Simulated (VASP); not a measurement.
# B2O: B into a neighbouring B vacancy

How hard is this move in B2O: B into a neighbouring B vacancy? Both ends are relaxed first, then a band of images between them. The start is a cell from a database of measured crystal structures.

Calculated with VASP 6.6.1; PBE; plane waves and PAW (O, B).

## Step 1: The host crystal

Symmetry: P-3m1, No. 164, trigonal system. Conventional cell: a = 2.879 Å, b = 2.879 Å, c = 7.052 Å, α = 90.00°, β = 90.00°, γ = 120.00°. O has 3 B at 1.74 Å nearest. Nearest to B lie 3 B at 1.69 Å. Nearest to B lie 1 B at 1.69 Å and 3 O at 1.74 Å. Farther neighbours and most contacts between anions are not listed.

Structure file:

```cif
data_structure
_symmetry_space_group_name_H-M 'P 1'
_symmetry_Int_Tables_number 1
_cell_length_a 2.8790
_cell_length_b 2.8790
_cell_length_c 7.0520
_cell_angle_alpha 90.000
_cell_angle_beta 90.000
_cell_angle_gamma 120.000
_cell_volume 50.62
loop_
_atom_site_label
_atom_site_type_symbol
_atom_site_fract_x
_atom_site_fract_y
_atom_site_fract_z
_atom_site_occupancy
O1 O 0.33333 0.66667 0.69400 1
O2 O 0.66667 0.33333 0.30600 1
B3 B 0.33333 0.66667 0.97700 1
B4 B 0.66667 0.33333 0.02300 1
B5 B 0.00000 0.00000 0.62000 1
B6 B 0.00000 0.00000 0.38000 1
```

## Step 2: Relax the host

The later steps need the crystal at this functional's own lattice; a raised cutoff keeps the stress reliable while the cell changes.

Contents of INCAR:

```
SYSTEM = B2O
PREC = Accurate
ENCUT = 520
EDIFF = 1E-06
NELM = 120
ISMEAR = 0
SIGMA = 0.1
LREAL = .FALSE.
ALGO = Normal
GGA = PE
NBANDS = 18
LORBIT = 11
LWAVE = .FALSE.
LCHARG = .FALSE.
KPAR = 3
IBRION = 2
NSW = 40
ISIF = 3
EDIFFG = -0.02
POTIM = 0.4
```

Contents of POSCAR:

```
B2O
1.0
    2.8790000000      0.0000000000      0.0000000000
   -1.4395000000      2.4932871375      0.0000000000
    0.0000000000      0.0000000000      7.0520000000
O B
2 4
Direct
    0.3333333333      0.6666666667      0.6940000000
    0.6666666667      0.3333333333      0.3060000000
    0.3333333333      0.6666666667      0.9770000000
    0.6666666667      0.3333333333      0.0230000000
    0.0000000000      0.0000000000      0.6200000000
    0.0000000000      0.0000000000      0.3800000000
```

Contents of KPOINTS:

```
Automatic mesh
0
Gamma
8 8 3
0 0 0
```

PAW data sets: O and B (PBE family, release 64).

The run is started by

```console
> mpirun -np 3 vasp_std
```

The log of the run:

```text
[banner, memory and clock lines left out]
running    3 mpi-ranks, on    1 nodes
 distrk:  each k-point on    1 cores,    3 groups
 distr:  one band on    1 cores,    1 groups

 POSCAR found type information on POSCAR O B
 POSCAR found :  2 types and       6 ions
 LDA part: xc-table for (Slater+PW92), standard interpolation
 POSCAR, INCAR and KPOINTS ok, starting setup
 FFT: planning ... GRIDC
 FFT: planning ... GRID_SOFT
 FFT: planning ... GRID
 WAVECAR not read
 entering main loop
       N       E                     dE             d eps       ncg     rms          rms(c)
DAV:   1     0.782733884844E+02    0.78273E+02   -0.12502E+04   900   0.124E+03
DAV:   2    -0.370722115327E+02   -0.11535E+03   -0.11224E+03  1194   0.245E+02
DAV:   3    -0.417424370668E+02   -0.46702E+01   -0.46473E+01  1166   0.490E+01
DAV:   4    -0.417729246657E+02   -0.30488E-01   -0.30462E-01  1246   0.424E+00
DAV:   5    -0.417731361082E+02   -0.21144E-03   -0.21141E-03  1148   0.328E-01    0.929E+00
DAV:   6    -0.380148303261E+02    0.37583E+01   -0.71265E+00  1058   0.171E+01    0.452E+00
DAV:   7    -0.377495045581E+02    0.26533E+00   -0.28732E+00  1030   0.804E+00    0.212E+00
DAV:   8    -0.377908618253E+02   -0.41357E-01   -0.24688E+00  1000   0.637E+00    0.210E+00
DAV:   9    -0.376421875987E+02    0.14867E+00   -0.22311E-01  1010   0.279E+00    0.101E+00
DAV:  10    -0.376190428070E+02    0.23145E-01   -0.52234E-01  1046   0.293E+00    0.823E-01
DAV:  11    -0.376033906910E+02    0.15652E-01   -0.19600E-01  1020   0.173E+00    0.433E-01
DAV:  12    -0.375962049373E+02    0.71858E-02   -0.21619E-02  1026   0.681E-01    0.425E-02
DAV:  13    -0.375962591353E+02   -0.54198E-04   -0.88865E-04  1130   0.206E-01    0.290E-02
DAV:  14    -0.375962827685E+02   -0.23633E-04   -0.41459E-05  1150   0.386E-02    0.379E-02
DAV:  15    -0.375962570631E+02    0.25705E-04   -0.91679E-05  1050   0.598E-02    0.505E-03
DAV:  16    -0.375962569122E+02    0.15091E-06   -0.41772E-06   944   0.148E-02
   1 F= -.37596257E+02 E0= -.37588355E+02  d E =-.375963E+02
 curvature:   0.00 expect dE= 0.000E+00 dE for cont linesearch  0.000E+00
 trial: gam= 0.00000 g(F)=  0.263E-02 g(S)=  0.104E+01 ort = 0.000E+00 (trialstep = 0.100E+01)
 search vector abs. value=  0.104E+01
 bond charge predicted
       N       E                     dE             d eps       ncg     rms          rms(c)
DAV:   1    -0.398163423986E+02   -0.22201E+01   -0.44985E+01   980   0.597E+01    0.972E+00
DAV:   2    -0.384996373160E+02    0.13167E+01   -0.82130E+00   980   0.215E+01    0.245E+00
DAV:   3    -0.383041245515E+02    0.19551E+00   -0.10716E+00  1038   0.731E+00    0.144E+00
DAV:   4    -0.382744974158E+02    0.29627E-01   -0.10939E-01  1032   0.229E+00    0.824E-01
DAV:   5    -0.382631131934E+02    0.11384E-01   -0.42166E-02  1038   0.134E+00    0.313E-01
DAV:   6    -0.382609023133E+02    0.22109E-02   -0.99623E-03   998   0.680E-01    0.104E-01
DAV:   7    -0.382606682635E+02    0.23405E-03   -0.10437E-03   968   0.221E-01    0.269E-02
DAV:   8    -0.382606813872E+02   -0.13124E-04   -0.85860E-05  1038   0.699E-02    0.163E-02
DAV:   9    -0.382606732226E+02    0.81646E-05   -0.17482E-05  1034   0.235E-02    0.225E-03
DAV:  10    -0.382606734012E+02   -0.17867E-06   -0.92129E-07   526   0.650E-03
   2 F= -.38260673E+02 E0= -.38254079E+02  d E =-.664416E+00
[... from here on, the cycles between the ionic steps are left out ...]
   3 F= -.38282799E+02 E0= -.38276621E+02  d E =-.686542E+00
   4 F= -.38494502E+02 E0= -.38489007E+02  d E =-.211703E+00
   5 F= -.38690616E+02 E0= -.38685669E+02  d E =-.407817E+00
   6 F= -.38881151E+02 E0= -.38879519E+02  d E =-.190535E+00
   7 F= -.38997286E+02 E0= -.38993738E+02  d E =-.306669E+00
   8 F= -.39070911E+02 E0= -.39065147E+02  d E =-.380295E+00
   9 F= -.39247283E+02 E0= -.39243044E+02  d E =-.176372E+00
  10 F= -.39253034E+02 E0= -.39249192E+02  d E =-.182123E+00
  11 F= -.39335207E+02 E0= -.39333541E+02  d E =-.821728E-01
  12 F= -.39335210E+02 E0= -.39333543E+02  d E =-.821762E-01
  13 F= -.39356020E+02 E0= -.39354363E+02  d E =-.208095E-01
  14 F= -.39360875E+02 E0= -.39359219E+02  d E =-.256651E-01
  15 F= -.39365337E+02 E0= -.39363680E+02  d E =-.446182E-02
  16 F= -.39365583E+02 E0= -.39363927E+02  d E =-.470819E-02
  17 F= -.39366826E+02 E0= -.39365169E+02  d E =-.124212E-02
  18 F= -.39366840E+02 E0= -.39365184E+02  d E =-.125698E-02
  19 F= -.39367883E+02 E0= -.39366226E+02  d E =-.104243E-02
  20 F= -.39368066E+02 E0= -.39366410E+02  d E =-.122571E-02
 curvature:  -1.60 expect dE=-0.203E-02 dE for cont linesearch -0.166E-05
 trial: gam= 0.96759 g(F)=  0.637E-03 g(S)=  0.634E-03 ort =-0.514E-04 (trialstep = 0.901E+00)
 search vector abs. value=  0.355E-02
 bond charge predicted
       N       E                     dE             d eps       ncg     rms          rms(c)
DAV:   1    -0.393717069368E+02   -0.36410E-02   -0.29907E-01   904   0.419E+00    0.383E-01
DAV:   2    -0.393690826971E+02    0.26242E-02   -0.11239E-02   934   0.835E-01    0.111E-01
DAV:   3    -0.393687351473E+02    0.34755E-03   -0.77213E-04  1064   0.210E-01    0.517E-02
DAV:   4    -0.393686282354E+02    0.10691E-03   -0.31657E-04  1134   0.132E-01    0.123E-02
DAV:   5    -0.393686264258E+02    0.18096E-05   -0.39858E-05  1072   0.507E-02    0.612E-03
DAV:   6    -0.393686260265E+02    0.39938E-06   -0.30837E-06  1068   0.130E-02
  21 F= -.39368626E+02 E0= -.39366969E+02  d E =-.559911E-03
 trial-energy change:   -0.000560  1 .order   -0.000532   -0.001101    0.000036
 step:   0.8761(harm=  0.8726)  dis= 0.00373  next Energy=   -39.368627 (dE=-0.560E-03)
 reached required accuracy - stopping structural energy minimisation
```

Run time: 1.8 min. Hardware: 3 MPI ranks of AMD EPYC 7R43, shared host; peak memory 0.44 GiB; 5.2 min of CPU time.

Lines that name or quote the potential files are left out of all logs, and their timing lines are given in words.

From OUTCAR (step 2):

```text
ion  position               nearest neighbor table
   1  0.333  0.667  0.694-   5 1.74   5 1.74   5 1.74   3 2.00
   2  0.667  0.333  0.306-   6 1.74   6 1.74   6 1.74   4 2.00
   3  0.333  0.667  0.977-   4 1.69   4 1.69   4 1.69   1 2.00
   4  0.667  0.333  0.023-   3 1.69   3 1.69   3 1.69   2 2.00
   5  0.000  0.000  0.620-   6 1.69   1 1.74   1 1.74   1 1.74
   6  0.000  0.000  0.380-   5 1.69   2 1.74   2 1.74   2 1.74

  LATTYP: Found a hexagonal cell.
 ALAT       =     2.8790000000
 C/A-ratio  =     2.4494616186

 Subroutine GETGRP returns: Found 12 space group operations
 (whereof 12 operations were pure point group operations)

The static configuration has the point symmetry D_3d.

 Found     25 irreducible k-points:

   k-points           NKPTS =     25   k-points in BZ     NKDIM =     25   number of bands    NBANDS=     18

   dimension x,y,z NGX =    24 NGY =   24 NGZ =   54
   dimension x,y,z NGXF=    48 NGYF=   48 NGZF=  108

   ENCUT  =  520.0 eV  38.22 Ry    6.18 a.u.   5.35  5.35 13.11*2*pi/ulx,y,z

   NELECT =      24.0000    total number of electrons

 k-points in reciprocal lattice and weights: Automatic mesh
   0.00000000  0.00000000  0.00000000       0.005
   0.12500000 -0.00000000  0.00000000       0.031
   0.25000000 -0.00000000  0.00000000       0.031
   0.37500000  0.00000000  0.00000000       0.031
   0.50000000 -0.00000000  0.00000000       0.016
   0.12500000  0.12500000  0.00000000       0.031
   0.25000000  0.12500000  0.00000000       0.062
   0.37500000  0.12500000  0.00000000       0.062
   0.25000000  0.25000000  0.00000000       0.031
[...]
0.25000000  0.25000000  0.33333333       0.062
   0.37500000  0.25000000  0.33333333       0.062

 average (electrostatic) potential at core
       1 -73.6190       2 -73.6190       3 -26.4839       4 -26.4839       5 -30.0715
       6 -30.0715

 E-fermi :   5.0364

 k-point     1 :       0.0000    0.0000    0.0000
  band No.  band energies     occupation
    ...
      7      -1.0666      2.00000
      8      -0.9607      2.00000
      9      -0.9607      2.00000
     10       1.3216      2.00000
     11       2.8667      2.00000
     12       8.3526      0.00000
     13       8.3526      0.00000
     14       8.7373      0.00000
     15       9.1586      0.00000
     16      10.5444      0.00000
    ...

 k-point     2 :       0.1250   -0.0000    0.0000
  band No.  band energies     occupation
    ...
      7      -1.7277      2.00000
      8      -1.4539      2.00000
      9      -1.2224      2.00000
     10       1.6303      2.00000
     11       3.0394      2.00000
     12       6.9731      0.00000
     13       7.5368      0.00000
     14       8.9964      0.00000
     15       9.5306      0.00000
     16      10.8445      0.00000
    ...

 k-point     3 :       0.2500   -0.0000    0.0000
  band No.  band energies     occupation
    ...
      8      -1.8446      2.00000
      9      -1.3447      2.00000
     10       2.3562      2.00000
     11       2.9415      2.00000
     12       4.2664      2.00000
     13       6.1329      0.00000
     14       8.2372      0.00000
     15       9.9964      0.00000
     16      11.3575      0.00000
     17      11.8623      0.00000
    ...

  Total        0.0159635      0.0159635     -0.0176475     -0.0000000     -0.0000000      0.0000000
  in kB        0.5014396      0.5014396     -0.5543391     -0.0000000     -0.0000000      0.0000000
  external PRESSURE =       0.1495134 kB  Pullay stress =       0.0000000 kB

  energy-cutoff  :      520.00
  volume of cell :       51.01
      direct lattice vectors                 reciprocal lattice vectors
     2.582788592 -0.000000000  0.000000000     0.387178418  0.223537564 -0.000000000
    -1.291394296  2.236760534 -0.000000000     0.000000000  0.447075127  0.000000000
     0.000000000 -0.000000000  8.828992001    -0.000000000 -0.000000000  0.113263213

 POSITION                                       TOTAL-FORCE (eV/Angst)
 -----------------------------------------------------------------------------------
     -0.00000      1.49117      5.82199        -0.000000      0.000000     -0.010037
      1.29139      0.74559      3.00700         0.000000     -0.000000      0.010037
     -0.00000      1.49117      8.59685         0.000000     -0.000000      0.001994
      1.29139      0.74559      0.23214        -0.000000      0.000000     -0.001994
      0.00000     -0.00000      5.28046        -0.000000      0.000000     -0.003108
      0.00000     -0.00000      3.54853         0.000000     -0.000000      0.003108
 -----------------------------------------------------------------------------------
    total drift:                                0.000000     -0.000000      0.000000

  FREE ENERGIE OF THE ION-ELECTRON SYSTEM (eV)
  ---------------------------------------------------
  free  energy   TOTEN  =       -39.3686260265 eV

  energy  without entropy=      -39.3653128936  energy(sigma->0) =      -39.36696946

 reached required accuracy - stopping structural energy minimisation

 total charge
# of ion       s       p       d       tot
------------------------------------------
    1        1.559   3.568   0.000   5.127
    2        1.559   3.568   0.000   5.127
    3        0.822   1.280   0.000   2.103
    4        0.822   1.280   0.000   2.103
    5        0.655   1.167   0.000   1.822
    6        0.655   1.167   0.000   1.822
--------------------------------------------------
tot          6.072  12.032   0.000  18.103

[... 3 further parts left out ...]
```

CONTCAR:

```
B2O
   1.00000000000000
     2.5827885923861533   -0.0000000000000000    0.0000000000000000
    -1.2913942961930767    2.2367605336141119   -0.0000000000000000
     0.0000000000000000   -0.0000000000000000    8.8289920012571432
  O               B
     2     4
Direct
     0.3333333332999970    0.6666666667000030    0.6594171773443522
     0.6666666667000030    0.3333333332999970    0.3405828226556478
     0.3333333332999970    0.6666666667000030    0.9737072495844378
     0.6666666667000030    0.3333333332999970    0.0262927504155621
     0.0000000000000000    0.0000000000000000    0.5980816807265237
     0.0000000000000000    0.0000000000000000    0.4019183192734765
```

The k-mesh is coarse for a metal. The run keeps the 12 symmetry operations of its start, so it cannot find a distortion of lower symmetry.

Step by step:

```csv
step,energy less that of the first step (eV),largest force (eV/Å),pressure (GPa),volume (Å³)
1,0.0000,0.1566,-18.96,50.62
2,-0.6644,0.4934,1.02,44.94
3,-0.6865,0.6723,6.32,43.92
4,-0.8982,0.5896,4.95,44.27
5,-1.0944,1.6392,3.69,44.85
6,-1.2849,1.4593,2.13,45.82
7,-1.4010,1.1368,0.78,46.75
8,-1.4747,0.9489,-0.91,48.55
9,-1.6510,0.5934,3.77,48.77
10,-1.6568,0.8134,4.88,48.81
11,-1.7389,0.6160,1.09,50.70
12,-1.7390,0.6105,1.13,50.69
13,-1.7598,0.3710,-2.04,52.13
14,-1.7646,0.1668,-1.06,51.68
15,-1.7691,0.1272,0.59,51.34
16,-1.7693,0.1357,0.24,51.41
17,-1.7706,0.0830,-0.30,51.43
18,-1.7706,0.0923,-0.38,51.43
19,-1.7716,0.0151,-0.42,51.31
20,-1.7718,0.0895,-0.45,51.23
21,-1.7724,0.0100,0.01,51.01
```

| cell as run | before | after | change |
| --- | --- | --- | --- |
| a (Å) | 2.879 | 2.583 | -10.3 % |
| b (Å) | 2.879 | 2.583 | -10.3 % |
| c (Å) | 7.052 | 8.829 | +25.2 % |
| volume (Å³/atom) | 8.44 | 8.50 | +0.8 % |

The atoms that moved most (Å, as changes of fractional coordinates times the final cell):

```
atom     dx     dy      dz  length
  O2  0.000  0.000   0.305   0.305
  O1  0.000  0.000  -0.305   0.305
  B5  0.000  0.000  -0.194   0.194
  B6  0.000  0.000   0.194   0.194
  B4  0.000  0.000   0.029   0.029
  B3  0.000  0.000  -0.029   0.029
```

The relaxed structure:

```
O B
1.0
     2.58279    0.00000    0.00000
    -1.29139    2.23676    0.00000
     0.00000    0.00000    8.82899
O B
2 4
Direct
  0.33333 0.66667 0.65942
  0.66667 0.33333 0.34058
  0.33333 0.66667 0.97371
  0.66667 0.33333 0.02629
  0.00000 0.00000 0.59808
  0.00000 0.00000 0.40192
```

Numbers from this step:

| Item | Value |
| --- | --- |
| electronic cycles | 154 |
| electrons | 24 |
| free energy (TOTEN) | -39.37 eV |
| energy at zero smearing | -39.37 eV |
| Fermi energy | 5.036 eV |
| labelled metallic, from the levels on this mesh | yes |

The run ended after 21 ionic steps, 1.772 eV below its first step, once forces and stress met EDIFFG = -0.02.

An edge changed by 25 % against the database cell. In a metal the coarse mesh may share the blame.

(Part 1 of 5 ends here.)

[Lines on the potential files, build, host, timing and source positions are cut from VASP's logs without a mark.]

[Logs are printed without paths, hosts, clocks, repeated set-up lines and the standing remarks that a program may print on its own settings, such as how far it seeks lower states.]

[Hosts, paths, dates, database ids (printed as entryN), source tags and the programs' standing remarks are cut or masked in the printed files.]

[Runs that stopped without an error message from VASP are left out.]
